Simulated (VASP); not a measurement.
# TiS2: X-ray absorption with a core hole, part 2 of 2

What does the core hole do to the absorption edge in TiS2? The cell has space group P-3m1. The start is a cell from a database of measured crystal structures.

VASP 6.6.1, plane waves and PAW; the level of theory is named at each step.

Still holding for the runs below: This run has no spin polarisation, although Ti can carry a moment. The k-mesh is coarse for a metal.

So far. Step 3 (K edge, Wyckoff site S d, full hole, excited electron …): The smoothed xx curve reaches a tenth of its top at about 2410 eV.

The database entry behind the starting cell is an old determination (1949), so it need not match the best structure at ambient conditions.

## (4) K edge, Wyckoff site S d, no hole

This step: supercell core-hole method, LDA, no hole, no spin polarisation; plane waves and PAW (S, Ti_sv, S) (VASP 6.6.1).

With CLZ = 0 the final states feel no hole, which shows what the hole does. NBANDS covers the range above the edge.

INCAR reads:

```
SYSTEM = TiS2
PREC = Accurate
ENCUT = 400
EDIFF = 1E-06
NELM = 100
ISMEAR = 0
SIGMA = 0.05
LREAL = .FALSE.
ALGO = Normal
GGA = CA
NBANDS = 136
LASPH = .TRUE.
LWAVE = .FALSE.
LCHARG = .FALSE.
KPAR = 8
ICORELEVEL = 2
CLNT = 1
CLN = 1
CLL = 0
CLZ = 0
CH_LSPEC = .TRUE.
CH_NEDOS = 1500
CH_SIGMA = 1
```

POSCAR reads:

```
TiS2
1.0
    0.0000000000     -5.9097573554      0.0000000000
    5.1180000000     -2.9548786777      0.0000000000
   -1.7060000000      2.9548786777      5.6950000000
S Ti S
1 3 5
Direct
    0.5833333333      0.2500000000      0.7500000000
    0.6666666667      0.6666666667      0.0000000000
    0.3333333333      0.3333333333      0.0000000000
    0.0000000000      0.0000000000      0.0000000000
    0.2500000000      0.9166666667      0.7500000000
    0.9166666667      0.5833333334      0.7500000000
    0.4166666667      0.7500000000      0.2500000000
    0.0833333333      0.4166666666      0.2500000000
    0.7500000000      0.0833333333      0.2500000000
```

KPOINTS reads:

```
Automatic mesh
0
Gamma
4 4 4
0 0 0
```

PAW data sets: S, Ti_sv and S (PBE family, release 64).

Run with:

```console
mpirun -np 8 vasp_std
```

The log of the run:

```text
[... set-up lines as in an earlier step ...]
 entering main loop
       N       E                     dE             d eps       ncg     rms          rms(c)
DAV:   1     0.653190420089E+03    0.65319E+03   -0.20064E+04  3808   0.453E+02
DAV:   2     0.721615450150E+01   -0.64597E+03   -0.59119E+03  4000   0.161E+02
DAV:   3    -0.727219035334E+02   -0.79938E+02   -0.76148E+02  4720   0.591E+01
DAV:   4    -0.772595834176E+02   -0.45377E+01   -0.44099E+01  5144   0.120E+01
DAV:   5    -0.773562522332E+02   -0.96669E-01   -0.96621E-01  4560   0.179E+00    0.249E+01
DAV:   6    -0.699116894063E+02    0.74446E+01   -0.16415E+01  4600   0.187E+01    0.183E+01
DAV:   7    -0.671339166841E+02    0.27778E+01   -0.14817E+01  4696   0.120E+01    0.989E+00
DAV:   8    -0.662542442378E+02    0.87967E+00   -0.24839E+00  4712   0.584E+00    0.483E+00
DAV:   9    -0.660780042774E+02    0.17624E+00   -0.98861E-01  4616   0.351E+00    0.214E+00
DAV:  10    -0.660035332738E+02    0.74471E-01   -0.12932E-01  4616   0.117E+00    0.389E-01
DAV:  11    -0.660051650700E+02   -0.16318E-02   -0.97432E-03  4680   0.196E-01    0.342E-01
DAV:  12    -0.660042649421E+02    0.90013E-03   -0.10809E-03  4440   0.109E-01    0.993E-02
DAV:  13    -0.660041254163E+02    0.13953E-03   -0.23081E-04  5560   0.400E-02    0.563E-02
DAV:  14    -0.660041352848E+02   -0.98685E-05   -0.40357E-05  4160   0.171E-02    0.348E-02
DAV:  15    -0.660041320284E+02    0.32564E-05   -0.48131E-06  4600   0.584E-03    0.868E-03
DAV:  16    -0.660041316035E+02    0.42496E-06   -0.76881E-07  2584   0.304E-03
   1 F= -.66004132E+02 E0= -.66002426E+02  d E =-.341059E-02
 Starting Core_Hole_Spec
 Ending Core_Hole_Spec
```

The job ended after 26 s (8 MPI ranks of Intel Xeon 6975P-C (Granite Rapids), shared host; peak memory 2.6 GiB; 3.4 min of CPU time).

OUTCAR, selected parts (step 4):

```text
 Found     14 irreducible k-points:

   NELECT =      72.0000    total number of electrons

 the core state eigenenergies are
   1-  1s  -2393.6305  2s   -199.8041  2p   -144.5668
   2-  1s  -4858.7277  2s   -527.2779  2p   -434.5732
   3-  1s  -4858.7277  2s   -527.2779  2p   -434.5732
   4-  1s  -4858.7277  2s   -527.2779  2p   -434.5732
   5-  1s  -2393.6305  2s   -199.8041  2p   -144.5668
   6-  1s  -2393.6305  2s   -199.8041  2p   -144.5668
   7-  1s  -2393.6305  2s   -199.8041  2p   -144.5668
   8-  1s  -2393.6305  2s   -199.8041  2p   -144.5668
   9-  1s  -2393.6305  2s   -199.8041  2p   -144.5668

 E-fermi :   5.2284

 k-point     1 :       0.0000    0.0000    0.0000
  band No.  band energies     occupation
    ...
     30       2.9192      2.00000
     31       2.9192      2.00000
     32       2.9192      2.00000
     33       2.9192      2.00000
     34       5.2101      1.39445
     35       5.3084      0.02371
     36       5.3084      0.02371
     37       5.6284      0.00000
     38       5.6284      0.00000
     39       6.0243      0.00000
    ...

 k-point     2 :       0.2500   -0.0000   -0.0000
  band No.  band energies     occupation
    ...
     32       3.3759      2.00000
     33       3.5310      2.00000
     34       3.8206      2.00000
     35       4.3422      2.00000
     36       4.9833      2.00000
     37       5.7586      0.00000
     38       5.8567      0.00000
     39       6.1309      0.00000
     40       6.2469      0.00000
     41       6.5040      0.00000
    ...

  Total       -7.2235786     -7.2235786     -5.2628204      0.0000001      0.0000000     -0.0000000
  in kB      -67.1891777    -67.1891777    -48.9514398      0.0000005      0.0000000     -0.0000000
  external PRESSURE =     -61.1099317 kB  Pullay stress =       0.0000000 kB

 POSITION                                       TOTAL-FORCE (eV/Angst)
 -----------------------------------------------------------------------------------
      0.00000     -1.96992      4.27125         0.000000     -0.000000      0.371082
      3.41200     -5.90976      0.00000         0.000048     -0.000025     -0.000000
      1.70600     -2.95488      0.00000        -0.000003      0.000054     -0.000000
      0.00000      0.00000      0.00000        -0.000046     -0.000029     -0.000000
      3.41200     -1.96992      4.27125         0.000000      0.000000      0.370996
      1.70600     -4.92480      4.27125         0.000000     -0.000000      0.371038
      3.41200     -3.93984      1.42375        -0.000024      0.000014     -0.371039
      1.70600     -0.98496      1.42375         0.000024      0.000014     -0.371039
     -0.00000     -3.93984      1.42375        -0.000000     -0.000028     -0.371039
 -----------------------------------------------------------------------------------
    total drift:                                0.000000      0.000002     -0.000001

  FREE ENERGIE OF THE ION-ELECTRON SYSTEM (eV)
  ---------------------------------------------------
  free  energy   TOTEN  =       -66.0041316035 eV

  energy  without entropy=      -66.0007210108  energy(sigma->0) =      -66.00242631

[... 9 parts as in an earlier step ...]

[... 4 further parts left out ...]
```

This step gave:

* free energy (TOTEN): -66.0041 eV
* energy at zero smearing: -66.0024 eV
* Fermi energy: 5.228 eV
* pressure: -6.111 GPa

Smoothed further by a Gaussian, to a width of roughly 2 to 2.4 eV in all; heights scale with one over the cell volume; the energy axis is the program's own, and the fall at its high end is where NBANDS ends. Imaginary dielectric function times 10^5 against photon energy; read off at these points:

```
photon energy (eV)       xx       zz
            2407.0   2.0e-5   2.6e-5
            2408.0   6.3e-4   8.7e-4
            2409.0  0.00984   0.0139
            2410.0   0.0755   0.0999
            2411.0    0.282    0.322
            2412.0    0.571    0.541
            2413.0    0.766    0.611
            2414.0    0.882    0.686
            2414.3    0.869    0.703
            2415.0    0.681    0.639
            2416.0    0.268    0.336
            2417.0    0.121    0.183
            2418.0    0.227    0.290
            2419.0    0.426    0.477
            2420.0    0.619    0.640
            2421.0    0.747    0.750
            2422.0    0.821    0.789
            2422.2    0.826    0.791
            2423.0    0.795    0.761
            2424.0    0.664    0.618
            2425.0    0.527    0.449
            2426.0    0.442    0.367
            2427.0    0.419    0.384
            2428.0    0.420    0.437
            2429.0    0.422    0.476
            2430.0    0.434    0.512
            2431.0    0.479    0.530
            2432.0    0.539    0.553
            2433.0    0.588    0.567
            2433.6    0.601    0.555
            2434.0    0.598    0.539
            2435.0    0.539    0.483
            2436.0    0.433    0.430
            2437.0    0.393    0.414
            2438.0    0.420    0.406
            2439.0    0.425    0.398
            2440.0    0.419    0.386
            2441.0    0.404    0.340
            2442.0    0.306    0.266
            2443.0    0.156    0.149
            2444.0   0.0460   0.0461
            2445.0  0.00711  0.00675
            2446.0   5.4e-4   4.5e-4
            2447.0   1.8e-5   1.3e-5
```

The smoothed xx curve reaches a tenth of its top at about 2410 eV.

## (5) Summary

This step: supercell core-hole method, LDA; plane waves and PAW (VASP 6.6.1).

This step runs nothing: it gathers the runs above.

Core-hole runs:

```
site                              hole  cost (core minutes)
 S d  full hole, excited electron kept                 3.87
 S d                           no hole                 3.47
```

## (6) What came out

| Quantity | Value |
| --- | --- |
| K edge of S d, full hole, excited electron kept | xx reaches a tenth of its top at 2410.2 eV on the program's axis; share within the next 5 eV of the next 20 eV: 24 % |
| K edge of S d, no hole | xx reaches a tenth of its top at 2410.1 eV on the program's axis; share within the next 5 eV of the next 20 eV: 29 % |

What this shows: The S K edge, for light polarised along x, reaches a tenth of its top at 2410.2 eV on the program's axis. That mark passes over any weaker pre-edge, and only dipole transitions enter. The electron from the core stays in the cell and fills some of the lowest empty states. Whether the program still counts those as final states wasn't checked, so features at and just under the onset are in doubt. Share of the first 20 eV of absorption that lies within 5 eV of the onset: 29 % with no hole and 24 % with full hole, excited electron kept. One site of the element was run (Wyckoff letter d). With 9 atoms and a 4×4×4 mesh the peak shapes still carry the imprint of the mesh, and the holes are close enough to feel one another. The fall at the high end is where NBANDS ends. The other core electrons stay frozen, so neither the program's energy axis nor the change of TOTEN is an excitation energy; spectra are aligned at the onset when set beside measurement. The given cell is kept, although it stands at -6.3 GPa at LDA and ENCUT = 400 eV, which holds the mismatch of the given cell with this functional and any basis-set error. The atoms weren't relaxed and carry forces of up to 0.37 eV/Å at LDA in the cell without a hole, so the numbers belong to the given coordinates, and a relaxation would change them. Not tabulated here, as repeats of values shown or as unfit to read for their mesh, reference level or band range: core levels (K edge).

[Lines on the potential files, build, host, timing and source positions are cut from VASP's logs without a mark.]

[Logs are printed without paths, hosts, clocks, repeated set-up lines and the standing remarks that a program may print on its own settings, such as how far it seeks lower states.]

[Hosts, paths, dates, database ids (printed as entryN), source tags and the programs' standing remarks are cut or masked in the printed files.]
